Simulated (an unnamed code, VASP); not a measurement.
# Cross-check of ZrN between VASP and the unnamed code

Wanted: the spread between two codes on one cell, functional and k mesh. The cell is taken from a series of runs on this material, whose earlier steps may have relaxed, scaled, displaced or heated it; both programs get it as it stands.

Method: plane waves, with VASP 6.6.1 beside it; LDA, in the unnamed code.

## (1) Set-up

Symmetry: Fm-3m, No. 225, cubic system. Conventional cell: a = 4.530 Å, b = 4.530 Å, c = 4.530 Å, α = 90.00°, β = 90.00°, γ = 90.00°. Nearest to Zr lie 6 N at 2.27 Å. Nearest to N lie 6 Zr at 2.27 Å. Farther neighbours and most contacts between anions are not listed.

Structure file:

```
Zr N
1.0
     0.00000    2.26507    2.26507
     2.26507    0.00000    2.26507
     2.26507    2.26507    0.00000
Zr N
1 1
Direct
  0.50000 0.50000 0.50000
  0.00000 0.00000 0.00000
```

## (2) the unnamed code: relaxation of cell and atoms, LDA

Unnamed-code runs on norm-conserving files, of PseudoDojo where its log says so.

The relaxed volume is the usual yardstick between codes: in a stiff, nearly cubic crystal its relative difference is about their pressure difference at one cell divided by the bulk modulus.

File input.yaml:

```yaml
crystal:
  lattice:
    - [0.0, 2.265066823, 2.265066823]
    - [2.265066823, 0.0, 2.265066823]
    - [2.265066823, 2.265066823, 0.0]
  atoms:
    - { symbol: Zr, position: [0.5, 0.5, 0.5] }
    - { symbol: "N", position: [0.0, 0.0, 0.0] }
kpoints:
  mp_grid: { grid: [14, 14, 14] }
hamiltonian:
  xc: lda
  pseudopotentials: { kind: nc, accuracy: standard }
scf:
  occupations: { method: gaussian, width: 0.1 }
output:
  forces: true
  stress: true
  eigenvalues: true
basis:
  ecutwfc: 979.61
relax:
  adjacent_minimum: "off"
  f_tol: 0.003
  max_steps: 80
  cell: { stress_tol: 0.03 }
```

On the command line:

```sh
> dft run input.yaml --threads 4 --pin off --max-ram 8192MiB --backend cpu --events-out ev --progress --plain --runs-dir out
```

Numbers of over 12 decimals in the logs are rounded to 6 here.

The log of the run:

```text
Warning: basis.ecutwfc = 979.61 eV is below the records' recommended 1142.878222 eV, and the density's cutoff is lower with it unless basis.ecutrho_ratio is high enough to keep the records' density cutoff: compare with a run at a higher cutoff
Engine: dft, x86_64-unknown-linux-gnu
Pseudopotentials: kind: nc
Pseudopotential: Zr, nc, valence charge 12, recommended cutoff 952.398519 eV (normal), Zr.nc.paw (PseudoDojo's, or run here from an input of PseudoDojo's; its table is named by hamiltonian.pseudopotentials.accuracy)
Pseudopotential: N, nc, valence charge 5, recommended cutoff 1142.878222 eV (normal), N.nc.paw (PseudoDojo's, or run here from an input of PseudoDojo's; its table is named by hamiltonian.pseudopotentials.accuracy)
Functional definition: SPW92
  exchange = slater_x
  correlation = pw_c
Crystal: 2 atoms, lattice volume = 23.242 Å³
Basis set: ecut = 979.61 eV, 1639 PW (Γ)
Bands: 13, of which v1, the nominal top of the filled ones, is band 9 counted from 1 (8 counted from 0)
Symmetry: 48 space group operations
Space group: Fm-3m (ITA 225), of the structure as read, at distance tolerance 2.9e-5 Å
k-points: 104 of 2744
Non-local potential: Zr, projectors of the file, l = 0: 2, l = 1: 2, l = 2: 2
Non-local potential: N, projectors of the file, l = 0: 2, l = 1: 2
Initial density: superposition of atomic densities (chi_scale 0.1, normalization cell, long waves kept (reshape's long-wave potential 0.00 eV rms))
Initial wavefunctions: pseudopotential atomic-orbital guess
Functional: x = slater, c = lda
SCF iter   1: F=—  HF=-1665.365129 eV  |F-HF|=—  |Δ(HF+E_count)|=         —  Δρ=4.64e-2  dr2=6.43e-1  ethr=3.10e-3  ⟨swp⟩=6.0  Hψ=8598  notcnv=0
preconditioner: auto → none  [metal: Δε(μ)=0.069 eV  Ē_g=19.184 eV  σ=0.100 eV  W_gap=0.35  n_scr=8 (ndim 8)  ℏωp=29.8 eV  f_vac=0.000  D(μ)=0.79/eV (n_scr^D=8)  sad-step TF]
SCF iter   2: F=—  HF=-1665.227721 eV  |F-HF|=—  |Δ(HF+E_count)|=   1.37e-1  Δρ=2.24e-2  dr2=6.88e-2  ethr=3.10e-3  ⟨swp⟩=2.0  Hψ=2369  notcnv=0  defer=35
SCF iter   3: F=—  HF=-1665.212784 eV  |F-HF|=—  |Δ(HF+E_count)|=   1.49e-2  Δρ=7.56e-3  dr2=1.46e-2  ethr=4.05e-4  ⟨swp⟩=1.3  Hψ=1429  notcnv=0  defer=35
SCF iter   4: F=—  HF=-1665.209346 eV  |F-HF|=—  |Δ(HF+E_count)|=   3.44e-3  Δρ=1.03e-3  dr2=1.52e-4  ethr=8.58e-5  ⟨swp⟩=2.1  Hψ=1651  notcnv=0  defer=35
SCF iter   5: F=—  HF=-1665.209305 eV  |F-HF|=—  |Δ(HF+E_count)|=   4.10e-5  Δρ=1.27e-4  dr2=1.61e-6  ethr=8.95e-7  ⟨swp⟩=2.3  Hψ=1958  notcnv=0  defer=35
SCF iter   6: F=—  HF=-1665.209306 eV  |F-HF|=—  |Δ(HF+E_count)|=   8.64e-7  Δρ=5.28e-5  dr2=3.27e-7  ethr=5.88e-10  ⟨swp⟩=9.2  Hψ=7983  notcnv=0
SCF iter   7: F=-1665.209306 eV  HF=-1665.209306 eV  |F-HF|=4.40e-10  |Δ(HF+E_count)|=   8.97e-8  Δρ=2.07e-6  dr2=5.95e-10  ethr=5.88e-10  ⟨swp⟩=5.5  Hψ=5045  notcnv=0
SCF 1 converged in 7 iterations: F = -1665.209306 eV  dr2 = 5.95e-10
relax step   1: F+E_penalty+E_count = -1665.20930626 eV  Δ(F+E_penalty+E_count) = +0.000e0 eV  max|allowed force component| = 3.106e-29 eV/Å  Δτ_max = 0.0000 Å  P = -0.673 GPa  Ω = 23.242 Å³  (7 SCF iters, dr2 threshold 1.00e-7 eV, accepted)
[...]
relax step   2: F+E_penalty+E_count = -1665.20961113 eV  Δ(F+E_penalty+E_count) = -3.049e-4 eV  max|allowed force component| = 7.744e-29 eV/Å  Δτ_max = 0.0000 Å  P = +0.410 GPa  Ω = 23.154 Å³  energy of the carried Pulay correction = +2.320e-4 eV  (4 SCF iters, dr2 threshold 2.00e-7 eV, accepted)
[...]
relax step   3: F+E_penalty+E_count = -1665.20956561 eV  Δ(F+E_penalty+E_count) = +4.552e-5 eV  max|allowed force component| = 1.722e-29 eV/Å  Δτ_max = 0.0000 Å  P = -0.000 GPa  Ω = 23.187 Å³  energy of the carried Pulay correction = +1.443e-4 eV  (3 SCF iters, dr2 threshold 2.00e-7 eV, accepted)
[...]
relax step   4: F+E_penalty+E_count = -1665.20941237 eV  Δ(F+E_penalty+E_count) = +1.532e-4 eV  max|allowed force component| = 9.680e-30 eV/Å  Δτ_max = 0.0000 Å  P = -0.012 GPa  Ω = 23.187 Å³  stress off target by 1.16e-2 GPa  SCF on the basis re-selected at this cell (its energy is not comparable with the rows above)  (5 SCF iters)
basis re-selected at this cell: Δ(F+E_penalty+E_count) = +1.532e-4 eV, ΔP = -0.011 GPa vs the last step (what re-selecting the basis moved, of the pressure what is left beyond the Pulay correction that the steps carried, after the strain that the cell walked since its last selection, with what the two solves' SCF thresholds leave and, on support functions, any second-order correction that the steps lacked; it is no m [...]
SCF converged after 5 iterations
Free energy (F): -1665.209412 eV
Harris-Foulkes:  -1665.209412 eV  (|F-HF|=2.27e-13)
Internal energy: -1665.204510 eV  (E = F + TS)
E sigma→0 (E₀):  -1665.206961 eV
Entropy (-TS):   -0.004903 eV (-2.451 meV/atom)
Fermi energy:    18.213925 eV
--- Per-component energies (eV) ---
  E_band       = -15.779213
  E_kinetic    = 588.434109
  E_local      = -744.599241  (includes V_loc(G=0)·N_el)
  E_nonlocal   = 114.680238
  E_hartree    = 173.906618
  E_xc         = -357.196779
  E_vxc        = -322.107546  (∫ρ·V_xc dr)
  E_ewald      = -1440.429454
  E_smearing   = -0.004903  (= −TS)
  E_closure    = 0.000000  (closes the sum)
  Σ components = -1665.209412   (vs F -1665.209412, Δ=0.00e0)
--- Forces (eV/Å), atoms counted from 1 ---
  atom   1  Zr     0.00000000    -0.00000000     0.00000000
  atom   2  N     -0.00000000    -0.00000000    -0.00000000
  max |Σ_I F_I| component: 1.85e-29 eV/Å
--- Stress (GPa, compression-positive) ---
       -0.011578       0.000000       0.000000
       -0.000000      -0.011578       0.000000
       -0.000000       0.000000      -0.011578
  P = ⅓ Tr σ = -0.0116 GPa (-0.116 kbar)
--- Band table (eV; the first three rows and the last of 104) ---
  k-point 0: bands = [... 5 lower, 15.5202, 15.5202, 15.5202, 17.7576, 17.7576, 17.7576, 19.8578, 19.8578]
  k-point 1: bands = [... 5 lower, 15.0680, 15.1986, 15.1986, 17.9237, 17.9237, 17.9278, 20.2626, 20.2626]
  k-point 2: bands = [... 5 lower, 14.0930, 14.5166, 14.5166, 18.2365, 18.3428, 18.3428, 21.2543, 21.2543]
  k-point 103: bands = [... 5 lower, 12.7198, 13.4498, 13.4560, 18.5020, 20.0396, 23.0265, 23.2010, 24.4262]
--- Relaxed structure (3 steps of the walk, 3 accepted, 1 SCFs on fresh bases) ---
  F+E_penalty+E_count = -1665.20941237 eV   max|allowed force component| = 9.680e-30 eV/Å   (the final SCF, on the basis selected at the relaxed cell)
  cell:  # Å, volume = 23.1874 Å³
    - [0, 2.263293, 2.263293]
    - [2.263293, 0, 2.263293]
    - [2.263293, 2.263293, 0]
  atoms:
    - { symbol: Zr, position: [0.5, 0.5, 0.5] }
    - { symbol: N, position: [0, 0, 0] }
```

Run time: 6.9 s. Hardware: 4 threads of Intel Xeon at 2.70GHz, shared host; peak memory 0.41 GiB.

In the SCF lines HF is the Harris–Foulkes energy and dr2 the Hartree energy of the density residual, in eV; the loop may stop once dr2 is under the threshold and the program's other checks hold. Hψ counts applications of the Hamiltonian.

## (3) VASP: relaxation of cell and atoms, LDA

The same cell, functional (in two slightly different forms), mesh and smearing now go to VASP, with its own data sets.

Lines of VASP's logs that name or quote its potential files are left out.

File INCAR:

```
SYSTEM = ZrN
PREC = Accurate
ENCUT = 600
EDIFF = 1E-07
NELM = 120
ISMEAR = 0
SIGMA = 0.1
LREAL = .FALSE.
ALGO = Normal
GGA = CA
NBANDS = 14
LASPH = .TRUE.
LORBIT = 11
LWAVE = .FALSE.
LCHARG = .FALSE.
ISIF = 3
IBRION = 2
NSW = 80
EDIFFG = -0.005
GGA_COMPAT = .FALSE.
NELMIN = 4
KPAR = 2
```

File POSCAR:

```
ZrN
1.0
    0.0000000000      2.2650670000      2.2650670000
    2.2650670000      0.0000000000      2.2650670000
    2.2650670000      2.2650670000      0.0000000000
Zr N
1 1
Direct
    0.5000000000      0.5000000000      0.5000000000
    0.0000000000      0.0000000000      0.0000000000
```

File KPOINTS:

```
Automatic mesh
0
Gamma
14 14 14
0 0 0
```

Potentials, in the order of the species: Zr_sv and N (LDA family, release 64).

On the command line:

```sh
> mpirun -np 2 vasp_std
```

The log of the run:

```text
[banner, memory and clock lines left out]
running    2 mpi-ranks, on    1 nodes
 distrk:  each k-point on    1 cores,    2 groups
 distr:  one band on    1 cores,    1 groups

 POSCAR found type information on POSCAR ZrN
 POSCAR found :  2 types and       2 ions
 LDA part: xc-table for (Slater(with rela. corr.)+CA(PZ))
 , standard interpolation
 POSCAR, INCAR and KPOINTS ok, starting setup
 FFT: planning ... GRIDC
 FFT: planning ... GRID_SOFT
 FFT: planning ... GRID
 WAVECAR not read
 entering main loop
       N       E                     dE             d eps       ncg     rms          rms(c)
DAV:   1     0.122462685397E+03    0.12246E+03   -0.97756E+03  2912   0.134E+03
DAV:   2    -0.186991490477E+02   -0.14116E+03   -0.13335E+03  3752   0.344E+02
DAV:   3    -0.257769813050E+02   -0.70778E+01   -0.70358E+01  4638   0.688E+01
DAV:   4    -0.258484019658E+02   -0.71421E-01   -0.71359E-01  3566   0.582E+00
DAV:   5    -0.258495537688E+02   -0.11518E-02   -0.11518E-02  3716   0.501E-01    0.237E+01
DAV:   6    -0.225956994481E+02    0.32539E+01   -0.91623E+00  3046   0.290E+01    0.909E+00
DAV:   7    -0.224560436558E+02    0.13966E+00   -0.67938E-01  3428   0.721E+00    0.758E+00
DAV:   8    -0.224335021233E+02    0.22542E-01   -0.27537E-01  3392   0.463E+00    0.382E+00
DAV:   9    -0.224182380325E+02    0.15264E-01   -0.65455E-02  3224   0.228E+00    0.113E+00
DAV:  10    -0.224176926178E+02    0.54541E-03   -0.17743E-03  3860   0.460E-01    0.405E-01
DAV:  11    -0.224175780614E+02    0.11456E-03   -0.56521E-04  3176   0.222E-01    0.812E-02
DAV:  12    -0.224175700449E+02    0.80165E-05   -0.20359E-05  3636   0.436E-02    0.467E-03
DAV:  13    -0.224175699684E+02    0.76580E-07   -0.51209E-07  3454   0.712E-03
   1 F= -.22417570E+02 E0= -.22415105E+02  d E =-.224176E+02
 curvature:   0.00 expect dE= 0.000E+00 dE for cont linesearch  0.000E+00
 trial: gam= 0.00000 g(F)=  0.120E-60 g(S)=  0.125E-03 ort = 0.000E+00 (trialstep = 0.100E+01)
 search vector abs. value=  0.125E-03
 bond charge predicted
       N       E                     dE             d eps       ncg     rms          rms(c)
DAV:   1    -0.224184426484E+02   -0.87260E-03   -0.31423E-02  3068   0.190E+00    0.421E-01
DAV:   2    -0.224176269614E+02    0.81569E-03   -0.18477E-03  3440   0.477E-01    0.125E-01
DAV:   3    -0.224174698761E+02    0.15709E-03   -0.95952E-04  4284   0.259E-01    0.570E-02
DAV:   4    -0.224174850766E+02   -0.15200E-04   -0.14993E-05  3620   0.417E-02    0.296E-02
DAV:   5    -0.224174990488E+02   -0.13972E-04   -0.14090E-05  4702   0.205E-02    0.115E-02
DAV:   6    -0.224175019788E+02   -0.29300E-05   -0.39620E-06  4734   0.124E-02    0.211E-03
DAV:   7    -0.224175019830E+02   -0.41905E-08   -0.31944E-08  1786   0.207E-03
   2 F= -.22417502E+02 E0= -.22415042E+02  d E =0.679854E-04
 trial-energy change:    0.000068  1 .order    0.000064   -0.000125    0.000253
 step:   0.3172(harm=  0.3313)  dis= 0.00000  next Energy=   -22.417590 (dE=-0.198E-04)
 bond charge predicted
       N       E                     dE             d eps       ncg     rms          rms(c)
DAV:   1    -0.224180259692E+02   -0.52399E-03   -0.14649E-02  3062   0.130E+00    0.286E-01
DAV:   2    -0.224176473639E+02    0.37861E-03   -0.86662E-04  3464   0.326E-01    0.853E-02
DAV:   3    -0.224175737899E+02    0.73574E-04   -0.44705E-04  4302   0.177E-01    0.388E-02
DAV:   4    -0.224175808078E+02   -0.70179E-05   -0.68499E-06  3620   0.285E-02    0.202E-02
DAV:   5    -0.224175873148E+02   -0.65070E-05   -0.64641E-06  4704   0.139E-02    0.791E-03
DAV:   6    -0.224175886982E+02   -0.13834E-05   -0.18590E-06  4728   0.848E-03    0.144E-03
DAV:   7    -0.224175886992E+02   -0.94724E-09   -0.14744E-08  1684   0.141E-03
   3 F= -.22417589E+02 E0= -.22415125E+02  d E =-.187308E-04
 curvature:  -0.17 expect dE=-0.631E-11 dE for cont linesearch -0.631E-11
 trial: gam=-0.00055 g(F)=  0.109E-58 g(S)=  0.381E-10 ort = 0.691E-07 (trialstep = 0.863E+00)
 search vector abs. value=  0.100E-09
 reached required accuracy - stopping structural energy minimisation
```

Parts of OUTCAR (step 3):

```text
ion  position               nearest neighbor table
   1  0.500  0.500  0.500-   2 2.27   2 2.27   2 2.27   2 2.27   2 2.27   2 2.27
   2  0.000  0.000  0.000-   1 2.27   1 2.27   1 2.27   1 2.27   1 2.27   1 2.27

  LATTYP: Found a face centered cubic cell.
 ALAT       =     4.5301340000

 Subroutine GETGRP returns: Found 48 space group operations
 (whereof 48 operations were pure point group operations)

The static configuration has the point symmetry O_h .

 Found    104 irreducible k-points:

   k-points           NKPTS =    104   k-points in BZ     NKDIM =    104   number of bands    NBANDS=     14

   dimension x,y,z NGX =    28 NGY =   28 NGZ =   28
   dimension x,y,z NGXF=    56 NGYF=   56 NGZF=   56

   ENCUT  =  600.0 eV  44.10 Ry    6.64 a.u.   6.40  6.40  6.40*2*pi/ulx,y,z

   NELECT =      17.0000    total number of electrons

 k-points in reciprocal lattice and weights: Automatic mesh
   0.00000000  0.00000000  0.00000000       0.000
   0.07142857  0.00000000  0.00000000       0.003
   0.14285714  0.00000000  0.00000000       0.003
   0.21428571  0.00000000  0.00000000       0.003
   0.28571429  0.00000000  0.00000000       0.003
   0.35714286  0.00000000  0.00000000       0.003
   0.42857143  0.00000000  0.00000000       0.003
   0.50000000  0.00000000  0.00000000       0.001
   0.07142857  0.07142857  0.00000000       0.002
[...]
-0.28571429  0.42857143  0.21428571       0.009
  -0.28571429  0.50000000  0.21428571       0.004

 average (electrostatic) potential at core
       1 -71.5377       2 -56.9280

 E-fermi :  12.2249

 k-point     1 :       0.0000    0.0000    0.0000
  band No.  band energies     occupation
    ...
      7       9.5437      2.00000
      8       9.5437      2.00000
      9      11.7701      2.00000
     10      11.7701      2.00000
     11      11.7701      2.00000
     12      13.8588      0.00000
     13      13.8588      0.00000
     14      15.5640      0.00000

 k-point     2 :       0.0714    0.0000    0.0000
  band No.  band energies     occupation
    ...
      7       9.2227      2.00000
      8       9.2227      2.00000
      9      11.9358      1.99996
     10      11.9358      1.99996
     11      11.9394      1.99995
     12      14.2637      0.00000
     13      14.2637      0.00000
     14      15.8601      0.00000

 k-point     3 :       0.1429    0.0000    0.0000
  band No.  band energies     occupation
    ...
      5      -3.5208      2.00000
      6       8.1205      2.00000
      7       8.5427      2.00000
      8       8.5427      2.00000
      9      12.2463      0.76264
     10      12.3539      0.06813
     11      12.3539      0.06813
     12      15.2554      0.00000
     13      15.2554      0.00000
     14      16.6046      0.00000

  Total       -0.0000229     -0.0000229     -0.0000229      0.0000000     -0.0000000      0.0000000
  in kB       -0.0015831     -0.0015831     -0.0015831      0.0000000     -0.0000000      0.0000000
  external PRESSURE =      -0.0015831 kB  Pullay stress =       0.0000000 kB

  energy-cutoff  :      600.00
  volume of cell :       23.22
      direct lattice vectors                 reciprocal lattice vectors
    -0.000000000  2.264345352  2.264345352    -0.220814373  0.220814373  0.220814373
     2.264345352  0.000000000  2.264345352     0.220814373 -0.220814373  0.220814373
     2.264345352  2.264345352 -0.000000000     0.220814373  0.220814373 -0.220814373

 POSITION                                       TOTAL-FORCE (eV/Angst)
 -----------------------------------------------------------------------------------
      2.26435      2.26435      2.26435         0.000000     -0.000000      0.000000
      0.00000      0.00000     -0.00000        -0.000000      0.000000     -0.000000
 -----------------------------------------------------------------------------------
    total drift:                                0.000000      0.000000      0.000000

  FREE ENERGIE OF THE ION-ELECTRON SYSTEM (eV)
  ---------------------------------------------------
  free  energy   TOTEN  =       -22.4175886992 eV

  energy  without entropy=      -22.4126619434  energy(sigma->0) =      -22.41512532

 reached required accuracy - stopping structural energy minimisation

 total charge
# of ion       s       p       d       tot
------------------------------------------
    1        2.171   6.043   1.738   9.952
    2        1.228   2.469   0.000   3.698
--------------------------------------------------
tot          3.399   8.513   1.738  13.650

[... 3 further parts left out ...]
```

CONTCAR:

```
ZrN
   1.00000000000000
    -0.0000000000000000    2.2643453522614641    2.2643453522614641
     2.2643453522614641    0.0000000000000000    2.2643453522614641
     2.2643453522614641    2.2643453522614641   -0.0000000000000000
  Zr              N
     1     1
Direct
     0.5000000000000000    0.5000000000000000    0.5000000000000000
     0.0000000000000000    0.0000000000000000    0.0000000000000000
```

This run has no spin polarisation. Its electron count is odd, so without a moment it is a metal by construction.

## (4) Comparison

Known differences besides the potentials themselves: the two LDA forms differ slightly; the cutoff is 979.61 eV in the unnamed code and 600 eV in VASP; VASP's log shows a relativistic correction to its local exchange, the unnamed code's none; the unnamed code adds a Pulay correction to the stress that steers its cell, VASP none; the unnamed code's log warns that its cutoff lies below the recommended one. Total energies have different zeros and are not compared.

Both answers:

| quantity | unnamed code | VASP | difference |
| --- | --- | --- | --- |
| volume (Å³) | 23.19 | 23.22 | -0.14 % |
| edge a after relaxation, in the typed setting (Å) | 3.201 | 3.202 | -0.05 % |

(Continued in part 2 of 2.)

[Lines on the potential files, build, host, timing and source positions are cut from VASP's logs without a mark.]

[Logs are printed without paths, hosts, clocks, repeated set-up lines and the standing remarks that a program may print on its own settings, such as how far it seeks lower states.]

[Hosts, paths, dates, database ids (printed as entryN), source tags and the programs' standing remarks are cut or masked in the printed files.]

[VASP runs that did not converge can be left out without a line of their own.]
